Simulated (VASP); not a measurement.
# HgSe (Tiemannite): input slips in a relaxation and what they do

Aim: see how common mistakes in a VASP relaxation show up, on HgSe (Tiemannite). The starting structure is a measured crystal structure from the Crystallography Open Database. The first relaxation on each setting starts from this cell expanded by 3 % in volume.

Calculated with VASP 6.6.1; Kohn-Sham DFT with plane waves and PAW; PBEsol.

### Step 1. The starting structure

It takes space group F-43m (No. 216, cubic). Conventional cell: a = 6.084 Å, b = 6.084 Å, c = 6.084 Å, α = 90.00°, β = 90.00°, γ = 90.00°. Nearest to Hg lie 4 Se at 2.63 Å. Nearest to Se lie 4 Hg at 2.63 Å. Farther neighbours and most contacts between anions are not listed.

As a file:

```xyz
2
Lattice="0.0000 3.0420 3.0420 3.0420 0.0000 3.0420 3.0420 3.0420 0.0000" Properties=species:S:1:pos:R:3 pbc="T T T"
Hg    0.0000    0.0000    0.0000
Se    4.5630    4.5630    4.5630
```

### Step 2. Reference relaxation

INCAR

```
SYSTEM = HgSe
PREC = Accurate
ENCUT = 450
EDIFF = 1E-06
NELM = 100
ISMEAR = 1
SIGMA = 0.15
LREAL = .FALSE.
ALGO = Normal
GGA = PS
NBANDS = 15
LORBIT = 11
LWAVE = .FALSE.
LCHARG = .FALSE.
KPAR = 4
IBRION = 2
NSW = 50
ISIF = 3
EDIFFG = -0.004
```

POSCAR

```
HgSe
1.0
    0.0000000000      3.0721207708      3.0721207708
    3.0721207708      0.0000000000      3.0721207708
    3.0721207708      3.0721207708      0.0000000000
Hg Se
1 1
Direct
    0.0000000000      0.0000000000      0.0000000000
    0.7500000000      0.7500000000      0.7500000000
```

KPOINTS

```
Automatic mesh
0
Gamma
12 12 12
0 0 0
```

PAW data sets: Hg and Se (PBE family, release 64).

Started as:

```
mpirun -np 4 vasp_std
```

Output:

```text
[banner, memory and clock lines left out]
running    4 mpi-ranks, on    1 nodes
 distrk:  each k-point on    1 cores,    4 groups
 distr:  one band on    1 cores,    1 groups

 POSCAR found type information on POSCAR HgSe
 POSCAR found :  2 types and       2 ions
|                                                                             |
|               ----> ADVICE to this user running VASP <----                  |
|                                                                             |
|     You enforced a specific xc type in the INCAR file but a different       |
|     [... a line on the potential file left out ...]
|     I HOPE YOU KNOW WHAT YOU ARE DOING!                                     |
|                                                                             |

 LDA part: xc-table for (Slater+PW92), standard interpolation
 POSCAR, INCAR and KPOINTS ok, starting setup
 FFT: planning ... GRIDC
 FFT: planning ... GRID_SOFT
 FFT: planning ... GRID
 WAVECAR not read
 entering main loop
       N       E                     dE             d eps       ncg     rms          rms(c)
DAV:   1     0.102831044773E+03    0.10283E+03   -0.78550E+03  2168   0.947E+02
DAV:   2    -0.120792230841E+01   -0.10404E+03   -0.97813E+02  2503   0.239E+02
DAV:   3    -0.510539699340E+01   -0.38975E+01   -0.38859E+01  2580   0.475E+01
DAV:   4    -0.512145931878E+01   -0.16062E-01   -0.16061E-01  2650   0.314E+00
DAV:   5    -0.512154536023E+01   -0.86041E-04   -0.86041E-04  2769   0.206E-01    0.732E+00
DAV:   6    -0.482471117825E+01    0.29683E+00   -0.53098E-01  2941   0.108E+01    0.581E+00
DAV:   7    -0.481234602261E+01    0.12365E-01   -0.11641E-01  2370   0.257E+00    0.266E+00
DAV:   8    -0.480997147236E+01    0.23746E-02   -0.14528E-02  2510   0.154E+00    0.185E-01
DAV:   9    -0.480970143830E+01    0.27003E-03   -0.16356E-03  2734   0.603E-01    0.593E-02
DAV:  10    -0.480969213971E+01    0.92986E-05   -0.14143E-04  2545   0.144E-01    0.297E-02
DAV:  11    -0.480970074078E+01   -0.86011E-05   -0.52185E-05  2489   0.872E-02    0.294E-02
DAV:  12    -0.480969776399E+01    0.29768E-05   -0.11468E-05  2559   0.483E-02    0.728E-03
DAV:  13    -0.480969781540E+01   -0.51406E-07   -0.60358E-07  1326   0.555E-03
   1 F= -.48096978E+01 E0= -.48097967E+01  d E =-.480970E+01
 curvature:   0.00 expect dE= 0.000E+00 dE for cont linesearch  0.000E+00
 trial: gam= 0.00000 g(F)=  0.559E-46 g(S)=  0.666E-05 ort = 0.000E+00 (trialstep = 0.100E+01)
 search vector abs. value=  0.666E-05
 bond charge predicted
       N       E                     dE             d eps       ncg     rms          rms(c)
DAV:   1    -0.480977867901E+01   -0.80915E-04   -0.14771E-03  2293   0.444E-01    0.669E-02
DAV:   2    -0.480971209778E+01    0.66581E-04   -0.14210E-04  2314   0.171E-01    0.211E-02
DAV:   3    -0.480970446759E+01    0.76302E-05   -0.18511E-05  2587   0.423E-02    0.212E-02
DAV:   4    -0.480970317638E+01    0.12912E-05   -0.17050E-06  1762   0.110E-02    0.224E-03
DAV:   5    -0.480970299931E+01    0.17707E-06   -0.49109E-07  1164   0.101E-02
   2 F= -.48097030E+01 E0= -.48098022E+01  d E =-.518391E-05
 trial-energy change:   -0.000005  1 .order   -0.000002   -0.000007    0.000002
 step:   0.7986(harm=  0.7986)  dis= 0.00000  next Energy=    -4.809700 (dE=-0.266E-05)
 reached required accuracy - stopping structural energy minimisation
```

Run time: 14 s. Hardware: 4 MPI ranks of AMD EPYC 7R43, shared host; peak memory 0.72 GiB.

The logs omit lines about the potential files and the build; timing stands in the text.

OUTCAR, selected parts (step 2):

```text
ion  position               nearest neighbor table
   1  0.000  0.000  0.000-   2 2.66   2 2.66   2 2.66   2 2.66
   2  0.750  0.750  0.750-   1 2.66   1 2.66   1 2.66   1 2.66

  LATTYP: Found a face centered cubic cell.
 ALAT       =     6.1442415416

 Subroutine GETGRP returns: Found 24 space group operations
 (whereof 24 operations were pure point group operations)

The static configuration has the point symmetry T_d .

 Found     72 irreducible k-points:

   k-points           NKPTS =     72   k-points in BZ     NKDIM =     72   number of bands    NBANDS=     15

   dimension x,y,z NGX =    30 NGY =   30 NGZ =   30
   dimension x,y,z NGXF=    60 NGYF=   60 NGZF=   60

   ENCUT  =  450.0 eV  33.07 Ry    5.75 a.u.   7.51  7.51  7.51*2*pi/ulx,y,z

   NELECT =      18.0000    total number of electrons

 k-points in reciprocal lattice and weights: Automatic mesh
   0.00000000  0.00000000  0.00000000       0.001
   0.08333333  0.00000000  0.00000000       0.005
   0.16666667  0.00000000  0.00000000       0.005
   0.25000000  0.00000000  0.00000000       0.005
   0.33333333  0.00000000  0.00000000       0.005
   0.41666667  0.00000000  0.00000000       0.005
   0.50000000  0.00000000  0.00000000       0.002
   0.08333333  0.08333333  0.00000000       0.003
   0.16666667  0.08333333  0.00000000       0.014
[...]
-0.33333333  0.50000000  0.16666667       0.007
  -0.25000000  0.50000000  0.25000000       0.003

 average (electrostatic) potential at core
       1 -41.3826       2 -56.6818

 E-fermi :   1.3468

 k-point     1 :       0.0000    0.0000    0.0000
  band No.  band energies     occupation
    ...
      6      -4.9741      2.00000
      7       0.2447      2.00000
      8       1.3158      1.34180
      9       1.3158      1.34180
     10       1.3158      1.34180
     11       6.7717      0.00000
     12       6.7717      0.00000
     13       6.7717      0.00000
     14       9.5687      0.00000
     15      12.5328      0.00000

 k-point     2 :       0.0833    0.0000    0.0000
  band No.  band energies     occupation
    ...
      5      -4.9754      2.00000
      6      -4.9754      2.00000
      7      -0.1976      2.00000
      8       1.2456      1.90157
      9       1.2456      1.90157
     10       1.6387     -0.01897
     11       6.5473      0.00000
     12       6.8711      0.00000
     13       6.8711      0.00000
     14      10.1097      0.00000
    ...

 k-point     3 :       0.1667    0.0000    0.0000
  band No.  band energies     occupation
    ...
      5      -4.9765      2.00000
      6      -4.9765      2.00000
      7      -1.0108      2.00000
      8       1.0621      2.02191
      9       1.0621      2.02191
     10       2.0669     -0.00000
     11       6.3483      0.00000
     12       7.1121      0.00000
     13       7.1121      0.00000
     14      10.8591      0.00000
    ...

  Total       -0.0024197     -0.0024197     -0.0024197     -0.0000000      0.0000000     -0.0000000
  in kB       -0.0668078     -0.0668078     -0.0668078     -0.0000000      0.0000000     -0.0000000
  external PRESSURE =      -0.0668078 kB  Pullay stress =       0.0000000 kB

  energy-cutoff  :      450.00
  volume of cell :       58.03
      direct lattice vectors                 reciprocal lattice vectors
     0.000000000  3.072831930  3.072831930    -0.162716351  0.162716351  0.162716351
     3.072831930  0.000000000  3.072831930     0.162716351 -0.162716351  0.162716351
     3.072831930  3.072831930  0.000000000     0.162716351  0.162716351 -0.162716351

 POSITION                                       TOTAL-FORCE (eV/Angst)
 -----------------------------------------------------------------------------------
      3.07283      3.07283      6.14566        -0.000000     -0.000000      0.000000
      4.60925      4.60925      4.60925         0.000000      0.000000     -0.000000
 -----------------------------------------------------------------------------------
    total drift:                               -0.000000     -0.000000     -0.000000

  FREE ENERGIE OF THE ION-ELECTRON SYSTEM (eV)
  ---------------------------------------------------
  free  energy   TOTEN  =        -4.8097029993 eV

  energy  without entropy=       -4.8100006738  energy(sigma->0) =       -4.80980222

 reached required accuracy - stopping structural energy minimisation

 total charge
# of ion       s       p       d       tot
------------------------------------------
    1        0.710   0.393   9.380  10.484
    2        1.466   2.280   0.033   3.779
--------------------------------------------------
tot          2.176   2.673   9.413  14.262

[... 3 further parts left out ...]
```

CONTCAR:

```
HgSe
   1.00000000000000
     0.0000000000000000    3.0728319301127969    3.0728319301127969
     3.0728319301127969    0.0000000000000000    3.0728319301127969
     3.0728319301127969    3.0728319301127969    0.0000000000000000
  Hg              Se
     1     1
Direct
     1.0000000000000000    1.0000000000000000    0.0000000000000000
     0.7500000000000000    0.7500000000000000    0.7500000000000000
```

The PAW data sets were made with PBE, which is usual practice but a small mismatch for other functionals. The run keeps the 24 symmetry operations of its start, so it cannot find a distortion of lower symmetry.

The reference relaxation ends at 29.015 Å³ an atom. Pressures at 0.985 and 1.015 times this volume, from two more relaxations that aren't shown, give a bulk modulus of 51.4 GPa.

### Step 3. Relaxation with a cutoff far too low

A slip made on purpose: a cutoff far too low. Against step 2 the input has PREC = Normal and ENCUT = 130 (also changed: NELM).

Changes to INCAR since step 2:

```diff
@@ -1,6 +1,6 @@
 SYSTEM = HgSe
-PREC = Accurate
-ENCUT = 450
+PREC = Normal
+ENCUT = 130
 EDIFF = 1E-06
-NELM = 100
+NELM = 60
 ISMEAR = 1
```

POSCAR is that of step 2.

KPOINTS is that of step 2.

Started as:

```
mpirun -np 4 vasp_std
```

Output:

```text
[banner, memory and clock lines left out]
running    4 mpi-ranks, on    1 nodes
[...]
[... a notice as in an earlier step ...]

 LDA part: xc-table for (Slater+PW92), standard interpolation
 POSCAR, INCAR and KPOINTS ok, starting setup
[...]
entering main loop
       N       E                     dE             d eps       ncg     rms          rms(c)
DAV:   1     0.286930368094E+02    0.28693E+02   -0.40406E+03  2495   0.344E+02
DAV:   2    -0.146203592379E+01   -0.30155E+02   -0.28977E+02  2748   0.989E+01
DAV:   3    -0.193296826155E+01   -0.47093E+00   -0.47057E+00  2433   0.119E+01
DAV:   4    -0.193428088697E+01   -0.13126E-02   -0.13126E-02  2930   0.655E-01
[...]
DAV:  11     0.175776811965E+01    0.17574E-04   -0.25142E-05  2384   0.280E-02    0.191E-02
DAV:  12     0.175778214462E+01    0.14025E-04   -0.62139E-06  2447   0.139E-02    0.156E-02
DAV:  13     0.175778156303E+01   -0.58159E-06   -0.12560E-07  2032   0.262E-03
   1 F= 0.17577816E+01 E0= 0.17576710E+01  d E =0.175778E+01
[...]
|     EEEEE    RRRRRR   RRRRRR   O     O  RRRRRR       #       #       #      |
|     E        R   R    R   R    O     O  R   R                               |
|     E        R    R   R    R   O     O  R    R      ###     ###     ###     |
|     EEEEEEE  R     R  R     R  OOOOOOO  R     R     ###     ###     ###     |
|                                                                             |
|     Orbital orthonormalization failed in the inversion of matrix            |
|     LAPACK: Routine ZPOTRF failed! kpoint: 1 spin: 1                        |
|                                                                             |
|     Possible solutions for this issue are:                                  |
|     - Please check whether the atoms are too close to each other.           |
|     - Decreasing POTIM might help during relaxations or MDs.                |
|     - Deleting CHGCAR or WAVECAR if incompatible with the structure.        |
|     - Try calculating without symmetrizing (ISYM = 0 or ISYM = -1).         |
|     - As last resort: using a different PAW for some of the atoms.          |
|                                                                             |
|       ---->  I REFUSE TO CONTINUE WITH THIS SICK JOB ... BYE!!! <----       |
|                                                                             |

1
1
1
1
```

Run time: 6.2 s. Hardware: 4 MPI ranks.

VASP stopped with this message: “Orbital orthonormalization failed in the inversion of matrix LAPACK: Routine ZPOTRF failed! kpoint: 1 spin: 1”.

### Step 4. Relaxation with a k mesh far too coarse

A slip made on purpose: a k mesh far too coarse. Against step 2 the input has a 2×2×2 mesh (also changed: NELM, NCORE and KPAR).

Changes to INCAR since step 3:

```diff
@@ -1,4 +1,4 @@
 SYSTEM = HgSe
-PREC = Normal
-ENCUT = 130
+PREC = Accurate
+ENCUT = 450
 EDIFF = 1E-06
@@ -14,3 +14,3 @@
 LCHARG = .FALSE.
-KPAR = 4
+NCORE = 4
 IBRION = 2
```

POSCAR is that of step 3.

KPOINTS

```
Automatic mesh
0
Gamma
2 2 2
0 0 0
```

Started as:

```
mpirun -np 4 vasp_std
```

Output:

```text
[banner, memory and clock lines left out]
running    4 mpi-ranks, on    1 nodes
[...]
[... a notice as in an earlier step ...]

 LDA part: xc-table for (Slater+PW92), standard interpolation
 POSCAR, INCAR and KPOINTS ok, starting setup
[...]
entering main loop
       N       E                     dE             d eps       ncg     rms          rms(c)
DAV:   1     0.109407213853E+03    0.10941E+03   -0.77226E+03    90   0.948E+02
DAV:   2    -0.329123203416E+00   -0.10974E+03   -0.10383E+03   104   0.243E+02
DAV:   3    -0.415314452673E+01   -0.38240E+01   -0.38096E+01   104   0.480E+01
DAV:   4    -0.416865018856E+01   -0.15506E-01   -0.15504E-01   118   0.321E+00
[...]
DAV:  11    -0.368707185876E+01   -0.56438E-04   -0.10865E-04    90   0.878E-02    0.225E-02
DAV:  12    -0.368706850663E+01    0.33521E-05   -0.10403E-05   118   0.389E-02    0.107E-02
DAV:  13    -0.368706855677E+01   -0.50145E-07   -0.10484E-06    88   0.578E-03
   1 F= -.36870686E+01 E0= -.36824016E+01  d E =-.368707E+01
[...]
DAV:  10    -0.375848940472E+01   -0.26095E-06   -0.31003E-07    66   0.409E-03
   2 F= -.37584894E+01 E0= -.37538224E+01  d E =-.714208E-01
 trial-energy change:   -0.071421  1 .order   -0.078393   -0.188951    0.032165
 step:   0.8275(harm=  0.8545)  dis= 0.00000  next Energy=    -3.761299 (dE=-0.742E-01)
[...]
N       E                     dE             d eps       ncg     rms          rms(c)
DAV:   1    -0.382487303768E+01   -0.66384E-01   -0.12438E+00    90   0.115E+01    0.177E+00
DAV:   2    -0.376713361682E+01    0.57739E-01   -0.14207E-01    90   0.462E+00    0.595E-01
DAV:   3    -0.376175500200E+01    0.53786E-02   -0.13890E-02    97   0.961E-01    0.552E-01
DAV:   4    -0.376116100292E+01    0.59400E-03   -0.13161E-03    90   0.239E-01    0.922E-02
DAV:   5    -0.376114456006E+01    0.16443E-04   -0.23581E-04   104   0.177E-01    0.561E-02
DAV:   6    -0.376115059309E+01   -0.60330E-05   -0.36479E-05    90   0.681E-02    0.972E-03
DAV:   7    -0.376115162374E+01   -0.10306E-05   -0.76335E-07    74   0.566E-03    0.428E-03
DAV:   8    -0.376115257679E+01   -0.95305E-06   -0.69697E-07    82   0.602E-03
   3 F= -.37611526E+01 E0= -.37564856E+01  d E =-.740840E-01
[...]
reached required accuracy - stopping structural energy minimisation
```

Run time: 2.8 s. Hardware: 4 MPI ranks; peak memory 0.34 GiB; 9 s of CPU time.

Parts of OUTCAR (step 4):

```text
  Total        0.0072931      0.0072931      0.0072931     -0.0000000      0.0000000     -0.0000000
  in kB        0.1831952      0.1831952      0.1831952     -0.0000000      0.0000000     -0.0000000
  external PRESSURE =       0.1831952 kB  Pullay stress =       0.0000000 kB

 POSITION                                       TOTAL-FORCE (eV/Angst)
 -----------------------------------------------------------------------------------
      0.00000      0.00000      0.00000        -0.000000     -0.000000      0.000000
      4.75682      4.75682      4.75682         0.000000      0.000000     -0.000000
 -----------------------------------------------------------------------------------
    total drift:                               -0.000000     -0.000000     -0.000000

  FREE ENERGIE OF THE ION-ELECTRON SYSTEM (eV)
  ---------------------------------------------------
  free  energy   TOTEN  =        -3.7611525768 eV

  energy  without entropy=       -3.7471516146  energy(sigma->0) =       -3.75648559

[... 1 part as in an earlier step ...]

[... 3 further parts left out ...]
[key lines of the parts left out:]
E-fermi :   0.7273
```

With a k mesh far too coarse the cell ends at 31.892 Å³ an atom, +9.92 % from the reference; the bulk modulus is 36.9 GPa against 51.4 GPa.

[end of part 1 of 2]

[Lines on the potential files, build, host, timing and source positions are cut from VASP's logs without a mark.]

[Logs are printed without paths, hosts, clocks, repeated set-up lines and the standing remarks that a program may print on its own settings, such as how far it seeks lower states.]

[Hosts, paths, dates, database ids (printed as entryN), source tags and the programs' standing remarks are cut or masked in the printed files.]
